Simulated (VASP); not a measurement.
TiZn3, 4 atoms in the cell. Symmetry: Pm-3m, No. 221, cubic system. The conventional cell has a = 3.881 Å, b = 3.881 Å, c = 3.881 Å, α = 90.00°, β = 90.00°, γ = 90.00°. Zn (site symmetry 4/mmm) has 8 Zn at 2.74 Å and 4 Ti at 2.74 Å as nearest neighbours. Ti (site symmetry m-3m) has 12 Zn at 2.74 Å as nearest neighbours. The cell comes from a database or a generator and needn't be the stable form of this composition.

| Item | Value |
| --- | --- |
| Program | VASP 6.6.1 |
| Task | relaxation of cell and atoms |
| Functional | PBE |
| Potentials or basis | VASP PAW PBE potentials, release 64 (Zn, Ti_sv) |
| Cutoff | 600 eV |
| k mesh | 5 × 5 × 5 |
| Occupations | fermi-dirac, width 0.05 eV |
| Spin | no spin polarisation |
| Target pressure | 5 GPa |
| Further INCAR settings | ALGO = Normal; EDIFF = 1e-07; IBRION = 2; EDIFFG = -0.01; NSW = 60; ISIF = 3 |
| Target pressure | 5 GPa |

Potentials or basis: VASP PAW PBE potentials, release 64 (Zn, Ti_sv).

Command:

```console
$ cat potpaw_PBE.64/Zn/POTCAR potpaw_PBE.64/Ti_sv/POTCAR > POTCAR
$ mpirun -np 1 vasp_std > vasp.out
```

Hardware: 1 thread of Intel(R) Xeon(R) Platinum 8488C (Sapphire Rapids), on a shared host.

Task: Estimate the wall time of this run.

Result: Wall time 30 s on 1 thread of Intel(R) Xeon(R) Platinum 8488C (Sapphire Rapids), on a shared host, peak memory 0.18 GiB. Counts: scf iterations 34, k points 10, ion steps 3.
